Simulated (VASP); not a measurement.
# LiMg3 (P1) in VASP: notebook

LiMg3 is run at these levels: PBEsol; tasks: single point.

Program: VASP 6.6.1. These are calculated values, not measurements. Logs are shortened: lines on timing, memory, paths and dates and some standing lists are left out, and cuts for length are marked.

**1. The cell of the first run**

The typed cell holds 8 atoms: a = 3.146 Å, b = 6.292 Å, c = 10.120 Å, α = 90.00°, β = 90.00°, γ = 120.00°.

**2. Single point, PBEsol**

Contents of INCAR:

```
SYSTEM = LiMg3
ALGO = Normal
EDIFF = 1E-6
ENCUT = 650
GGA = PS
GGA_COMPAT = .False.
ISIF = 2
ISMEAR = -1
LASPH = .True.
LCHARG = .False.
LREAL = .False.
LWAVE = .False.
NBANDS = 19
NELM = 120
PREC = Accurate
SIGMA = 0.05
```

Contents of KPOINTS:

```
k-points
0
Gamma
  3 3 1
  0 0 0
```

Contents of POSCAR:

```
LiMg3
1.0
    3.1457630000      0.0000000000      0.0000000000
   -3.1457630000      5.4486210000      0.0000000000
    0.0000000000      0.0000000000     10.1202890000
Li Mg
2 6
Direct
    0.6659810084      0.1657681824      0.5002461886
    0.6723814001      0.6710472246      0.5003445060
    0.6626752164      0.1679790171     -0.0006650996
   -0.0062961078     -0.0006218087      0.7420760415
    0.0057173306     -0.0013788810      0.2554342075
    0.6689081600      0.6668546041      0.0003678749
    0.0012232307      0.5003031042      0.7434457652
    0.0004657215      0.4994015917      0.2585820425
```

Potentials or basis: VASP PAW PBE potentials, release 64 (Li_sv, Mg).

Command:

```
$ cat potpaw_PBE.64/Li_sv/POTCAR potpaw_PBE.64/Mg/POTCAR > POTCAR
$ mpirun -np 1 vasp_std > vasp.out
```

OUTCAR:

```text
SYSTEM = LiMg3
   EDIFF = 1E-6
   ENCUT = 650
   GGA = PS
   ISIF = 2
   ISMEAR = -1
   LASPH = .True.
   LREAL = .False.
   NELM = 120
   PREC = Accurate

 ion  position               nearest neighbor table
   1  0.666  0.166  0.500-   4 3.04   8 3.05   4 3.06   5 3.06   7 3.06   5 3.08
   2  0.672  0.671  0.500-   4 3.03   5 3.05   8 3.05   8 3.06   7 3.06   7 3.07
   3  0.663  0.168  0.999-   6 3.13   6 3.14   5 3.15   6 3.15   7 3.16   6 3.16   4 3.18   4 3.18
                             8 3.19   5 3.19
   4  0.994  0.999  0.742-   2 3.03   1 3.04   1 3.06   7 3.13   7 3.14   7 3.15   7 3.16   3 3.18
                             3 3.18   6 3.18
   5  0.006  0.999  0.255-   2 3.05   1 3.06   1 3.08   8 3.13   8 3.14   3 3.15   6 3.15   8 3.15
                             8 3.16   3 3.19
   6  0.669  0.667  0.000-   3 3.13   3 3.14   5 3.15   3 3.15   3 3.16   7 3.17   7 3.17   4 3.18
                             8 3.18   8 3.19
   7  0.001  0.500  0.743-   1 3.06   2 3.06   2 3.07   4 3.13   4 3.14   4 3.15   3 3.16   4 3.16
                             6 3.17   6 3.17
   8  0.000  0.499  0.259-   1 3.05   2 3.05   2 3.06   5 3.13   5 3.14   5 3.15   5 3.16   6 3.18
                             3 3.19   6 3.19

  LATTYP: Found a simple orthorhombic cell.
 ALAT       =     3.1457630000
 B/A-ratio  =     1.7320506980
 C/A-ratio  =     3.2171174370

  Lattice vectors:

 A1 = (   3.1457630000,   0.0000000000,   0.0000000000)
 A2 = (   0.0000000000,   5.4486210000,   0.0000000000)
 A3 = (   0.0000000000,   0.0000000000,  10.1202890000)

Analysis of symmetry for initial positions (statically):
=====================================================================
 Subroutine PRICEL returns:
 Original cell was already a primitive cell.

 Routine SETGRP: Setting up the symmetry group for a
 simple orthorhombic supercell.

 Subroutine GETGRP returns: Found  1 space group operations
 (whereof  1 operations were pure point group operations)
 out of a pool of  8 trial point group operations.

The static configuration has the point symmetry C_1 .

Analysis of symmetry for dynamics (positions and initial velocities):
=====================================================================
 Subroutine PRICEL returns:
 Original cell was already a primitive cell.

 Routine SETGRP: Setting up the symmetry group for a
 simple orthorhombic supercell.

 Subroutine GETGRP returns: Found  1 space group operations
 (whereof  1 operations were pure point group operations)
 out of a pool of  8 trial point group operations.

The dynamic configuration has the point symmetry C_1 .

 Subroutine INISYM returns: Found  1 space group operations
 (whereof  1 operations are pure point group operations),
 and found     1 'primitive' translations

----------------------------------------------------------------------------------------

                                     Primitive cell

  volume of cell :     173.4625

  direct lattice vectors                    reciprocal lattice vectors
     3.145763000  0.000000000  0.000000000     0.317887902  0.183532677  0.000000000
    -3.145763000  5.448621000  0.000000000     0.000000000  0.183532677  0.000000000
     0.000000000  0.000000000 10.120289000     0.000000000  0.000000000  0.098811407

  length of vectors
     3.145763000  6.291525702 10.120289000     0.367065337  0.183532677  0.098811407

  position of ions in fractional coordinates (direct lattice)
     0.665981008  0.165768182  0.500246189
     0.672381400  0.671047225  0.500344506
     0.662675216  0.167979017  0.999334900
     0.993703892  0.999378191  0.742076041
     0.005717331  0.998621119  0.255434208
     0.668908160  0.666854604  0.000367875
     0.001223231  0.500303104  0.743445765
     0.000465721  0.499401592  0.258582043

  ion indices of the primitive-cell ions
   primitive index   ion index
                 1           1
                 2           2
                 3           3
                 4           4
                 5           5
                 6           6
                 7           7
                 8           8

----------------------------------------------------------------------------------------

 KPOINTS: k-points

Automatic generation of k-mesh.
 Grid dimensions read from file:
 generate k-points for:    3    3    1

 Generating k-lattice:

  Cartesian coordinates                     Fractional coordinates (reciprocal lattice)
     0.105962634  0.061177559  0.000000000     0.333333333  0.000000000  0.000000000
     0.000000000  0.061177559  0.000000000     0.000000000  0.333333333  0.000000000
     0.000000000  0.000000000  0.098811407     0.000000000  0.000000000  1.000000000

  Length of vectors
     0.122355112  0.061177559  0.098811407

  Shift w.r.t. Gamma in fractional coordinates (k-lattice)
     0.000000000  0.000000000  0.000000000

 Subroutine IBZKPT returns following result:
 ===========================================

 Found      5 irreducible k-points:

 Following reciprocal coordinates:
            Coordinates               Weight
  0.000000  0.000000  0.000000      1.000000
  0.333333 -0.000000  0.000000      2.000000
  0.333333  0.333333  0.000000      2.000000
  0.000000  0.333333  0.000000      2.000000
 -0.333333  0.333333  0.000000      2.000000
   k-points           NKPTS =      5   k-points in BZ     NKDIM =      5   number of bands    NBANDS=     19
   number of dos      NEDOS =    301   number of ions     NIONS =      8
   total plane-waves  NPLWV = 127008
   dimension x,y,z NGX =    28 NGY =   54 NGZ =   84
   dimension x,y,z NGXF=    56 NGYF=  108 NGZF=  168
   ions per type =               2   6
   NGX,Y,Z   is equivalent  to a cutoff of  14.80, 14.27, 13.80 a.u.
   NGXF,Y,Z  is equivalent  to a cutoff of  29.59, 28.54, 27.60 a.u.
 SYSTEM =  LiMg3
   PREC   = accura    normal or accurate (medium, high low for compatibility)
   ISTART =      0    job   : 0-new  1-cont  2-samecut
   ICHARG =      2    charge: 1-file 2-atom 10-const
   ISPIN  =      1    spin polarized calculation?
   LNONCOLLINEAR =      F non collinear calculations
   LSORBIT =      F    spin-orbit coupling
   LASPH  =      T    aspherical Exc in radial PAW
   ENCUT  =  650.0 eV  47.77 Ry    6.91 a.u.   6.54 13.08 21.04*2*pi/ulx,y,z
   NELM   =    120;   NELMIN=  2; NELMDL= -5     # of ELM steps
   EDIFF  = 0.1E-05   stopping-criterion for ELM
   LREAL  =      F    real-space projection
   EDIFFG = 0.1E-04   stopping-criterion for IOM
   NSW    =      0    number of steps for IOM
   IBRION =     -1    ionic relax: 0-MD 1-quasi-New 2-CG
   NFREE  =      0    steps in history (QN), initial steepest desc. (CG)
   ISIF   =      2    stress and relaxation
   ISYM   =      2    0-nonsym 1-usesym 2-fastsym
   POTIM  = 0.5000    time-step for ionic-motion
   TEBEG  =    0.0;   TEEND  =   0.0 temperature during run
   PSTRESS=    0.0 pullay stress
   NELECT =      18.0000    total number of electrons
   NUPDOWN=      -1.0000    fix difference up-down
   EMIN   =  10.00;   EMAX   =-10.00  energy-range for DOS
   EFERMI =   0.00;   METHOD = LEGACY
   ISMEAR =    -1;   SIGMA  =   0.05  broadening in eV -4-tet -1-fermi 0-gaus
   EFERMI_NEDOS =   21; number of points for ismear=-14 and -15
   IALGO  =     38    algorithm
   IMIX   =      4    mixing-type and parameters
     AMIX     =   0.40;   BMIX     =  1.00
     AMIX_MAG =   1.60;   BMIX_MAG =  1.00
  volume/ion in A,a.u.               =      21.68       146.32
  Fermi-wavevector in a.u.,A,eV,Ry     =   0.769303  1.453771  8.052287  0.591826
  Thomas-Fermi vector in A             =   1.870262
   LORBIT       =      0    0 simple, 1 ext, 2 COOP (PROOUT), +10 PAW based schemes
   GGA     = PS    functional components
   LHFCALC =     F    Hartree Fock is set to
   AEXX    =    0.0000 exact exchange contribution
   IVDW    =     0    specifies the selected vdW correction
   LEPSILON=     F    determine dielectric tensor
   LRPA    =     F    only Hartree local field effects (RPA)
 non-spin polarized calculation
  energy-cutoff  :      650.00
  volume of cell :      173.46
 maximum number of plane-waves:      6553
 NGX is ok and might be reduce to    28
   NGX = 13   NGY = 27   NGZ = 43

 number of electron      17.9999994 magnetization

 Free energy of the ion-electron system (eV)
  ---------------------------------------------------
  ext. energy  EPLUGINS =         0.00000000
  ---------------------------------------------------
  free energy    TOTEN  =       -13.77253397 eV

  energy without entropy =      -13.71621557  energy(sigma->0) =      -13.74437477

 E-fermi :   2.5337     XC(G=0):  -8.2796

 val. band max:        2.2915656548   @ k =   0.0000   0.0000   0.0000
 cond. band min:       2.5384927091   @ k =   0.3333   0.3333   0.0000
 fundamental gap:      0.2469270544
 Fermi energy:         2.5336636525

 k-point     1 :       0.0000    0.0000    0.0000
  band No.  band energies     occupation
      1     -43.6602      2.00000
      2     -43.6491      2.00000
      3      -4.3958      2.00000
      4      -3.2176      2.00000
      5      -2.0119      2.00000
      6       0.4007      2.00000
      7       0.5683      2.00000
      8       0.9845      2.00000
      9       1.3036      2.00000
     10       1.8622      2.00000
     11       2.1358      1.99930
     12       2.2916      1.98434
     13       3.2015      0.00000
     14       5.4200      0.00000
     15       6.0073      0.00000
     16       6.2150      0.00000
     17       7.3405      0.00000
     18       7.8719      0.00000
     19       8.6813      0.00000

 k-point     2 :       0.3333   -0.0000    0.0000
  band No.  band energies     occupation
      1     -43.6543      2.00000
      2     -43.6480      2.00000
      3      -2.1880      2.00000
      4      -1.0129      2.00000
      5      -0.5706      2.00000
      6      -0.0218      2.00000
      7       0.5855      2.00000
      8       1.3973      2.00000
      9       2.5388      0.94889
     10       3.0656      0.00005
     11       3.4914      0.00000
     12       3.8351      0.00000
     13       4.4582      0.00000
     14       4.6440      0.00000
     15       4.8842      0.00000
     16       5.2325      0.00000
     17       5.4251      0.00000
     18       6.2692      0.00000
     19       6.4747      0.00000

 k-point     3 :       0.3333    0.3333    0.0000
  band No.  band energies     occupation
      1     -43.6543      2.00000
      2     -43.6480      2.00000
      3      -2.1880      2.00000
      4      -1.0128      2.00000
      5      -0.5707      2.00000
      6      -0.0217      2.00000
      7       0.5852      2.00000
      8       1.3967      2.00000
      9       2.5385      0.95175
     10       3.0656      0.00005
     11       3.4937      0.00000
     12       3.8366      0.00000
     13       4.4604      0.00000
     14       4.6435      0.00000
     15       4.8790      0.00000
     16       5.2344      0.00000
     17       5.4244      0.00000
     18       6.2695      0.00000
     19       6.4766      0.00000

 k-point     4 :       0.0000    0.3333    0.0000
  band No.  band energies     occupation
      1     -43.6585      2.00000
      2     -43.6509      2.00000
      3      -3.8385      2.00000
      4      -2.6604      2.00000
      5      -2.1881      2.00000
      6      -1.5064      2.00000
      7      -1.0130      2.00000
      8      -0.0220      2.00000
      9       1.5057      2.00000
     10       2.7260      0.04183
     11       3.0661      0.00005
     12       3.4848      0.00000
     13       4.8880      0.00000
     14       5.4289      0.00000
     15       6.2743      0.00000
     16       8.2804      0.00000
     17       8.7896      0.00000
     18       9.0682      0.00000
     19       9.2754      0.00000

 k-point     5 :      -0.3333    0.3333    0.0000
  band No.  band energies     occupation
      1     -43.6549      2.00000
      2     -43.6474      2.00000
      3      -2.7345      2.00000
      4      -1.5575      2.00000
      5      -0.5080      2.00000
      6       1.9209      1.99999
      7       2.0541      1.99986
      8       2.1585      1.99890
      9       2.5480      0.85757
     10       2.6410      0.20924
     11       3.1444      0.00001
     12       3.3084      0.00000
     13       3.5126      0.00000
     14       3.6493      0.00000
     15       4.2997      0.00000
     16       5.3159      0.00000
     17       6.6844      0.00000
     18       6.7833      0.00000
     19       7.2562      0.00000

------------------------ aborting loop because EDIFF is reached ----------------------------------------

  FORCE on cell =-STRESS in cart. coord.  units (eV):
  Direction    XX          YY          ZZ          XY          YZ          ZX
  --------------------------------------------------------------------------------------
  -------------------------------------------------------------------------------------
  Total       -0.5984605      4.6774489     -2.3109501      0.0142547      0.0019986     -0.0130118
  in kB       -5.5276500     43.2030209    -21.3449747      0.1316632      0.0184596     -0.1201826
  external PRESSURE =       5.4434654 kB  Pullay stress =       0.0000000 kB

 VOLUME and BASIS-vectors are now :
 -----------------------------------------------------------------------------
  energy-cutoff  :      650.00
  volume of cell :      173.46
      direct lattice vectors                 reciprocal lattice vectors
     3.145763000  0.000000000  0.000000000     0.317887902  0.183532677  0.000000000
    -3.145763000  5.448621000  0.000000000     0.000000000  0.183532677  0.000000000
     0.000000000  0.000000000 10.120289000     0.000000000  0.000000000  0.098811407

 POSITION                                       TOTAL-FORCE (eV/Angst)
 -----------------------------------------------------------------------------------
      1.57355      0.90321      5.06264         0.001741      0.029341     -0.017962
      0.00420      3.65628      5.06363        -0.002142     -0.028944     -0.001380
      1.55620      0.91525     10.11356         0.031402     -0.024342      0.004511
     -0.01785      5.44523      7.51002         0.021502      0.016554      0.147955
     -3.12344      5.44111      2.58507        -0.035769      0.024657     -0.092617
      0.00646      3.63344      0.00372        -0.020424     -0.001501     -0.006803
     -1.56999      2.72596      7.52389        -0.014383     -0.006503      0.101103
     -1.56953      2.72105      2.61693         0.018073     -0.009261     -0.134807
 -----------------------------------------------------------------------------------
    total drift:                               -0.000176      0.000214      0.000140

  FREE ENERGIE OF THE ION-ELECTRON SYSTEM (eV)
  ---------------------------------------------------
  free  energy   TOTEN  =       -13.7725339689 eV

  energy  without entropy=      -13.7162155739  energy(sigma->0) =      -13.74437477
```

It took 39 s on 1 thread of Intel Xeon Platinum 8375C at 2.90GHz (Ice Lake), shared host; peak memory 0.33 GiB.

What came out:

| Item | Value |
| --- | --- |
| Free energy | -13.7725 eV |
| Pressure | 0.5 GPa |
| Largest force | 0.150 eV/Å |
| Band gap on the k mesh | zero (bands 9 and 10 overlap by 0.69 eV) |

Forces in eV/Å, atoms in the order of the input:
```
Li   0.002  0.029 -0.018
Li  -0.002 -0.029 -0.001
Mg   0.031 -0.024  0.005
Mg   0.022  0.017  0.148
Mg  -0.036  0.025 -0.093
Mg  -0.020 -0.002 -0.007
Mg  -0.014 -0.007  0.101
Mg   0.018 -0.009 -0.135
```

Caveat: the k points lie up to 0.67 Å⁻¹ apart, too coarse for converged energies and pressures of a metal; the PAW data sets were made with another functional, which shifts forces and pressure a little.

(Part 1 of 2 ends here.)
